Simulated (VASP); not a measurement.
# RbSr3 (Fm-3m) in VASP: notebook

Aim: see how the results for RbSr3 move with the level of theory and the settings. Levels: BLYP, PBEsol, LDA. Tasks: single point.

Everything below comes from runs of VASP 6.6.1. Logs are shortened: lines on timing, memory, paths and dates and some standing lists are left out, and cuts for length are marked.

## 1. The crystal as given

The structure is cubic, space group Fm-3m (No. 225). Conventional cell: a = 9.935 Å, b = 9.935 Å, c = 9.935 Å, α = 90.00°, β = 90.00°, γ = 90.00°. Around Rb (site symmetry m-3m) lie 8 Sr at 4.30 Å. Sr (site symmetry -43m) has 4 Rb at 4.30 Å and 4 Sr at 4.30 Å as nearest neighbours. Around Sr (site symmetry m-3m) lie 8 Sr at 4.30 Å.

The cell comes from a database or a generator and needn't be the stable form of this composition.

## 2. Single point, BLYP

Input file INCAR:

```
SYSTEM = RbSr3
AGGAC = 1.0
AGGAX = 1.0
ALDAC = 0.0
ALDAX = 1.0
ALGO = Normal
EDIFF = 1E-6
ENCUT = 520
GGA = B5
ISIF = 2
ISMEAR = 1
LASPH = .True.
LCHARG = .False.
LREAL = .False.
LWAVE = .False.
NBANDS = 28
NELM = 80
PREC = Accurate
SIGMA = 0.1
```

Input file KPOINTS:

```
k-points
0
Gamma
  3 3 3
  0 0 0
```

Input file POSCAR:

```
RbSr3
1.0
    0.0000000000      4.9675070000      4.9675070000
    4.9675070000      0.0000000000      4.9675070000
    4.9675070000      4.9675070000      0.0000000000
Rb Sr
1 3
Direct
    0.0000000000      0.0000000000      0.0000000000
    0.2500000000      0.2500000000      0.2500000000
    0.7500000000      0.7500000000      0.7500000000
    0.5000000000      0.5000000000      0.5000000000
```

Potentials or basis: VASP PAW PBE potentials, release 64 (Rb_sv, Sr_sv).

Run with:

```
cat potpaw_PBE.64/Rb_sv/POTCAR potpaw_PBE.64/Sr_sv/POTCAR > POTCAR
mpirun -np 1 vasp_std > vasp.out
```

OUTCAR:

```text
SYSTEM = RbSr3
   EDIFF = 1E-6
   ENCUT = 520
   GGA = B5
   ISIF = 2
   ISMEAR = 1
   LASPH = .True.
   LREAL = .False.
   NELM = 80
   PREC = Accurate

 ion  position               nearest neighbor table
   1  0.000  0.000  0.000-   3 4.30   3 4.30   3 4.30   2 4.30   3 4.30   2 4.30   2 4.30   2 4.30
                             4 4.97   4 4.97   4 4.97   4 4.97   4 4.97   4 4.97
   2  0.250  0.250  0.250-   1 4.30   1 4.30   1 4.30   1 4.30   4 4.30   4 4.30   4 4.30   4 4.30
                             3 4.97   3 4.97   3 4.97   3 4.97   3 4.97   3 4.97
   3  0.750  0.750  0.750-   4 4.30   4 4.30   4 4.30   1 4.30   4 4.30   1 4.30   1 4.30   1 4.30
                             2 4.97   2 4.97   2 4.97   2 4.97   2 4.97   2 4.97
   4  0.500  0.500  0.500-   2 4.30   2 4.30   2 4.30   2 4.30   3 4.30   3 4.30   3 4.30   3 4.30
                             1 4.97   1 4.97   1 4.97   1 4.97   1 4.97   1 4.97

  LATTYP: Found a face centered cubic cell.
 ALAT       =     9.9350140000

  Lattice vectors:

 A1 = (   0.0000000000,   4.9675070000,   4.9675070000)
 A2 = (   4.9675070000,   0.0000000000,   4.9675070000)
 A3 = (   4.9675070000,   4.9675070000,   0.0000000000)

Analysis of symmetry for initial positions (statically):
=====================================================================
 Subroutine PRICEL returns:
 Original cell was already a primitive cell.

 Routine SETGRP: Setting up the symmetry group for a
 face centered cubic supercell.

 Subroutine GETGRP returns: Found 48 space group operations
 (whereof 48 operations were pure point group operations)
 out of a pool of 48 trial point group operations.

The static configuration has the point symmetry O_h .

Analysis of symmetry for dynamics (positions and initial velocities):
=====================================================================
 Subroutine PRICEL returns:
 Original cell was already a primitive cell.

 Routine SETGRP: Setting up the symmetry group for a
 face centered cubic supercell.

 Subroutine GETGRP returns: Found 48 space group operations
 (whereof 48 operations were pure point group operations)
 out of a pool of 48 trial point group operations.

The dynamic configuration has the point symmetry O_h .

 Subroutine INISYM returns: Found 48 space group operations
 (whereof 48 operations are pure point group operations),
 and found     1 'primitive' translations

----------------------------------------------------------------------------------------

                                     Primitive cell

  volume of cell :     245.1577

  direct lattice vectors                    reciprocal lattice vectors
     0.000000000  4.967507000  4.967507000    -0.100654111  0.100654111  0.100654111
     4.967507000  0.000000000  4.967507000     0.100654111 -0.100654111  0.100654111
     4.967507000  4.967507000  0.000000000     0.100654111  0.100654111 -0.100654111

  length of vectors
     7.025115771  7.025115771  7.025115771     0.174338034  0.174338034  0.174338034

  position of ions in fractional coordinates (direct lattice)
     0.000000000  0.000000000  0.000000000
     0.250000000  0.250000000  0.250000000
     0.750000000  0.750000000  0.750000000
     0.500000000  0.500000000  0.500000000

  ion indices of the primitive-cell ions
   primitive index   ion index
                 1           1
                 2           2
                 3           3
                 4           4

----------------------------------------------------------------------------------------

 KPOINTS: k-points

Automatic generation of k-mesh.
 Grid dimensions read from file:
 generate k-points for:    3    3    3

 Generating k-lattice:

  Cartesian coordinates                     Fractional coordinates (reciprocal lattice)
    -0.033551370  0.033551370  0.033551370     0.333333333  0.000000000  0.000000000
     0.033551370 -0.033551370  0.033551370     0.000000000  0.333333333  0.000000000
     0.033551370  0.033551370 -0.033551370     0.000000000  0.000000000  0.333333333

  Length of vectors
     0.058112678  0.058112678  0.058112678

  Shift w.r.t. Gamma in fractional coordinates (k-lattice)
     0.000000000  0.000000000  0.000000000

 Subroutine IBZKPT returns following result:
 ===========================================

 Found      4 irreducible k-points:

 Following reciprocal coordinates:
            Coordinates               Weight
  0.000000  0.000000  0.000000      1.000000
  0.333333  0.000000  0.000000      8.000000
  0.333333  0.333333  0.000000      6.000000
 -0.333333  0.333333  0.000000     12.000000
   k-points           NKPTS =      4   k-points in BZ     NKDIM =      4   number of bands    NBANDS=     28
   number of dos      NEDOS =    301   number of ions     NIONS =      4
   total plane-waves  NPLWV = 157464
   dimension x,y,z NGX =    54 NGY =   54 NGZ =   54
   dimension x,y,z NGXF=   108 NGYF=  108 NGZF=  108
   ions per type =               1   3
   NGX,Y,Z   is equivalent  to a cutoff of  12.78, 12.78, 12.78 a.u.
   NGXF,Y,Z  is equivalent  to a cutoff of  25.56, 25.56, 25.56 a.u.
 SYSTEM =  RbSr3
   PREC   = accura    normal or accurate (medium, high low for compatibility)
   ISTART =      0    job   : 0-new  1-cont  2-samecut
   ICHARG =      2    charge: 1-file 2-atom 10-const
   ISPIN  =      1    spin polarized calculation?
   LNONCOLLINEAR =      F non collinear calculations
   LSORBIT =      F    spin-orbit coupling
   LASPH  =      T    aspherical Exc in radial PAW
   ENCUT  =  520.0 eV  38.22 Ry    6.18 a.u.  13.06 13.06 13.06*2*pi/ulx,y,z
   NELM   =     80;   NELMIN=  2; NELMDL= -5     # of ELM steps
   EDIFF  = 0.1E-05   stopping-criterion for ELM
   LREAL  =      F    real-space projection
   EDIFFG = 0.1E-04   stopping-criterion for IOM
   NSW    =      0    number of steps for IOM
   IBRION =     -1    ionic relax: 0-MD 1-quasi-New 2-CG
   NFREE  =      0    steps in history (QN), initial steepest desc. (CG)
   ISIF   =      2    stress and relaxation
   ISYM   =      2    0-nonsym 1-usesym 2-fastsym
   POTIM  = 0.5000    time-step for ionic-motion
   TEBEG  =    0.0;   TEEND  =   0.0 temperature during run
   PSTRESS=    0.0 pullay stress
   NELECT =      39.0000    total number of electrons
   NUPDOWN=      -1.0000    fix difference up-down
   EMIN   =  10.00;   EMAX   =-10.00  energy-range for DOS
   EFERMI =   0.00;   METHOD = LEGACY
   ISMEAR =     1;   SIGMA  =   0.10  broadening in eV -4-tet -1-fermi 0-gaus
   EFERMI_NEDOS =   21; number of points for ismear=-14 and -15
   IALGO  =     38    algorithm
   IMIX   =      4    mixing-type and parameters
     AMIX     =   0.40;   BMIX     =  1.00
     AMIX_MAG =   1.60;   BMIX_MAG =  1.00
  volume/ion in A,a.u.               =      61.29       413.60
  Fermi-wavevector in a.u.,A,eV,Ry     =   0.887050  1.676281 10.705838  0.786857
  Thomas-Fermi vector in A             =   2.008297
   LORBIT       =      0    0 simple, 1 ext, 2 COOP (PROOUT), +10 PAW based schemes
   GGA     = B5    functional components
   LHFCALC =     F    Hartree Fock is set to
   AEXX    =    0.0000 exact exchange contribution
   IVDW    =     0    specifies the selected vdW correction
   LEPSILON=     F    determine dielectric tensor
   LRPA    =     F    only Hartree local field effects (RPA)
 non-spin polarized calculation
 Methfessel and Paxton  Order N= 1 SIGMA  =   0.10
  energy-cutoff  :      520.00
  volume of cell :      245.16
 maximum number of plane-waves:      6615
 NGX is ok and might be reduce to    54
   NGX = 27   NGY = 27   NGZ = 27

 number of electron      39.0000000 magnetization

 Free energy of the ion-electron system (eV)
  ---------------------------------------------------
  ext. energy  EPLUGINS =         0.00000000
  ---------------------------------------------------
  free energy    TOTEN  =        -2.91197845 eV

  energy without entropy =       -2.90891619  energy(sigma->0) =       -2.91095770

 E-fermi :   1.8209     XC(G=0):  -6.4561

 val. band max:        1.6994858564   @ k =   0.0000   0.0000   0.0000
 cond. band min:       1.8587586477   @ k =   0.3333   0.0000   0.0000
 fundamental gap:      0.1592727913
 Fermi energy:         1.8209204594

 k-point     1 :       0.0000    0.0000    0.0000
  band No.  band energies     occupation
      1     -35.4545      2.00000
      2     -35.4528      2.00000
      3     -35.3128      2.00000
      4     -26.6182      2.00000
      5     -17.4916      2.00000
      6     -17.4916      2.00000
      7     -17.4916      2.00000
      8     -17.4846      2.00000
      9     -17.4846      2.00000
     10     -17.4846      2.00000
     11     -17.3420      2.00000
     12     -17.3420      2.00000
     13     -17.3420      2.00000
     14     -10.7981      2.00000
     15     -10.7981      2.00000
     16     -10.7981      2.00000
     17      -1.6380      2.00000
     18       1.6995      2.07088
     19       1.6995      2.07088
     20       2.1170     -0.00023
     21       2.1170     -0.00023
     22       2.1170     -0.00023
     23       2.1328     -0.00009
     24       2.1328     -0.00009
     25       2.1328     -0.00009
     26       3.7915     -0.00000
     27       3.9876      0.00000
     28       3.9876      0.00000

 k-point     2 :       0.3333    0.0000    0.0000
  band No.  band energies     occupation
      1     -35.4540      2.00000
      2     -35.4532      2.00000
      3     -35.3130      2.00000
      4     -26.6182      2.00000
      5     -17.4947      2.00000
      6     -17.4945      2.00000
      7     -17.4945      2.00000
      8     -17.4839      2.00000
      9     -17.4839      2.00000
     10     -17.4797      2.00000
     11     -17.3444      2.00000
     12     -17.3399      2.00000
     13     -17.3399      2.00000
     14     -10.8005      2.00000
     15     -10.7981      2.00000
     16     -10.7981      2.00000
     17      -1.0104      2.00000
     18       0.6310      2.00000
     19       1.8588      0.40757
     20       1.8588      0.40757
     21       1.8776      0.19050
     22       2.0262     -0.01343
     23       2.0262     -0.01343
     24       2.4718     -0.00000
     25       2.4718     -0.00000
     26       3.1842     -0.00000
     27       3.4555     -0.00000
     28       3.4555     -0.00000

 k-point     3 :       0.3333    0.3333    0.0000
  band No.  band energies     occupation
      1     -35.4539      2.00000
      2     -35.4532      2.00000
      3     -35.3130      2.00000
      4     -26.6182      2.00000
      5     -17.5049      2.00000
      6     -17.5049      2.00000
      7     -17.4923      2.00000
      8     -17.4771      2.00000
      9     -17.4757      2.00000
     10     -17.4757      2.00000
     11     -17.3493      2.00000
     12     -17.3378      2.00000
     13     -17.3378      2.00000
     14     -10.8011      2.00000
     15     -10.7979      2.00000
     16     -10.7979      2.00000
     17      -0.8074      2.00000
     18       0.9370      2.00000
     19       0.9551      2.00000
     20       1.4079      2.00000
     21       2.0344     -0.01010
     22       2.0344     -0.01010
     23       2.2242     -0.00000
     24       2.6232     -0.00000
     25       2.6232     -0.00000
     26       3.6680     -0.00000
     27       3.6680     -0.00000
     28       3.7943     -0.00000

 k-point     4 :      -0.3333    0.3333    0.0000
  band No.  band energies     occupation
      1     -35.4535      2.00000
      2     -35.4535      2.00000
      3     -35.3131      2.00000
      4     -26.6182      2.00000
      5     -17.5027      2.00000
      6     -17.5021      2.00000
      7     -17.4911      2.00000
      8     -17.4852      2.00000
      9     -17.4783      2.00000
     10     -17.4733      2.00000
     11     -17.3443      2.00000
     12     -17.3407      2.00000
     13     -17.3379      2.00000
     14     -10.8002      2.00000
     15     -10.7996      2.00000
     16     -10.7980      2.00000
     17      -0.1582      2.00000
     18       0.3388      2.00000
     19       0.5585      2.00000
     20       1.3605      2.00000
     21       1.9416     -0.07082
     22       2.3330     -0.00000
     23       2.5397     -0.00000
     24       2.6211     -0.00000
     25       2.8213     -0.00000
     26       3.1224     -0.00000
     27       3.1491     -0.00000
     28       3.5768     -0.00000

------------------------ aborting loop because EDIFF is reached ----------------------------------------

  FORCE on cell =-STRESS in cart. coord.  units (eV):
  Direction    XX          YY          ZZ          XY          YZ          ZX
  --------------------------------------------------------------------------------------
  -------------------------------------------------------------------------------------
  Total       -0.1065330     -0.1065330     -0.1065330     -0.0000000     -0.0000000      0.0000000
  in kB       -0.6962247     -0.6962247     -0.6962247     -0.0000000     -0.0000000      0.0000000
  external PRESSURE =      -0.6962247 kB  Pullay stress =       0.0000000 kB

 VOLUME and BASIS-vectors are now :
 -----------------------------------------------------------------------------
  energy-cutoff  :      520.00
  volume of cell :      245.16
      direct lattice vectors                 reciprocal lattice vectors
     0.000000000  4.967507000  4.967507000    -0.100654111  0.100654111  0.100654111
     4.967507000  0.000000000  4.967507000     0.100654111 -0.100654111  0.100654111
     4.967507000  4.967507000  0.000000000     0.100654111  0.100654111 -0.100654111

 POSITION                                       TOTAL-FORCE (eV/Angst)
 -----------------------------------------------------------------------------------
      0.00000      0.00000      0.00000         0.000000     -0.000000     -0.000000
      2.48375      2.48375      2.48375         0.000000      0.000000      0.000000
      7.45126      7.45126      7.45126        -0.000000     -0.000000     -0.000000
      4.96751      4.96751      4.96751         0.000000     -0.000000     -0.000000
 -----------------------------------------------------------------------------------
    total drift:                                0.000000      0.000000     -0.000000

  FREE ENERGIE OF THE ION-ELECTRON SYSTEM (eV)
  ---------------------------------------------------
  free  energy   TOTEN  =        -2.9119784540 eV

  energy  without entropy=       -2.9089161907  energy(sigma->0) =       -2.91095770
```

Wall time 52 s (1 thread of Intel Xeon 6975P-C (Granite Rapids), shared host); peak memory 0.37 GiB.

What came out:

| Property | Result |
| --- | --- |
| Free energy | -2.9120 eV |
| Pressure | -0.1 GPa |
| Band gap on the k mesh | none (metal or under the smearing width) |

Caveat: the k mesh is coarse (spacing up to 0.37 Å⁻¹), so the values aren't converged; the PAW data sets were made with another functional, which shifts forces and pressure a little.

## 3. Single point, PBEsol

Input file INCAR:

```
SYSTEM = RbSr3
PREC     = Accurate       ! precision mode
ENCUT    = 520            ! plane-wave cutoff, eV
EDIFF    = 1E-6           ! SCF threshold, eV
ISMEAR   = 1              ! smearing method
SIGMA    = 0.1            ! smearing width, eV
LREAL    = .FALSE.        ! projectors in reciprocal space
LASPH    = .TRUE.         ! aspherical terms in the spheres
NELM     = 80             ! most SCF steps
ALGO     = Normal         ! electronic algorithm
ISIF     = 2              ! what is computed and relaxed
LWAVE    = .FALSE.        ! write WAVECAR
LCHARG   = .FALSE.        ! write CHGCAR
GGA      = PS             ! functional
NBANDS   = 28             ! bands
```

Input file KPOINTS:

```
Automatic mesh
0
G
  3 3 3
  0 0 0
```

POSCAR is that of step 2.

Potentials or basis: VASP PAW PBE potentials, release 64 (Rb_sv, Sr_sv).

Run with:

```
cat potpaw_PBE.64/Rb_sv/POTCAR potpaw_PBE.64/Sr_sv/POTCAR > POTCAR
mpirun -np 1 vasp_std > vasp.out
```

It took 24 s on 1 thread of Intel Xeon 6975P-C (Granite Rapids), shared host; peak memory 0.38 GiB.

Results (log left out):

* Free energy: -5.9284 eV
* Pressure: -0.9 GPa
* Band gap on the k mesh: none (metal or under the smearing width)

Levels at points of the mesh, in eV from the Fermi level:
```tsv
k point	band 16	band 17	band 18	band 19	band 20	band 21	band 22	band 23
(0.00, 0.00, 0.00)	-12.29	-3.50	-0.08	-0.08	0.28	0.28	0.28	0.30
```

Caveat: the k mesh is coarse (spacing up to 0.37 Å⁻¹), so the values aren't converged; the PAW data sets were made with another functional, which shifts forces and pressure a little.

[end of part 1 of 2]
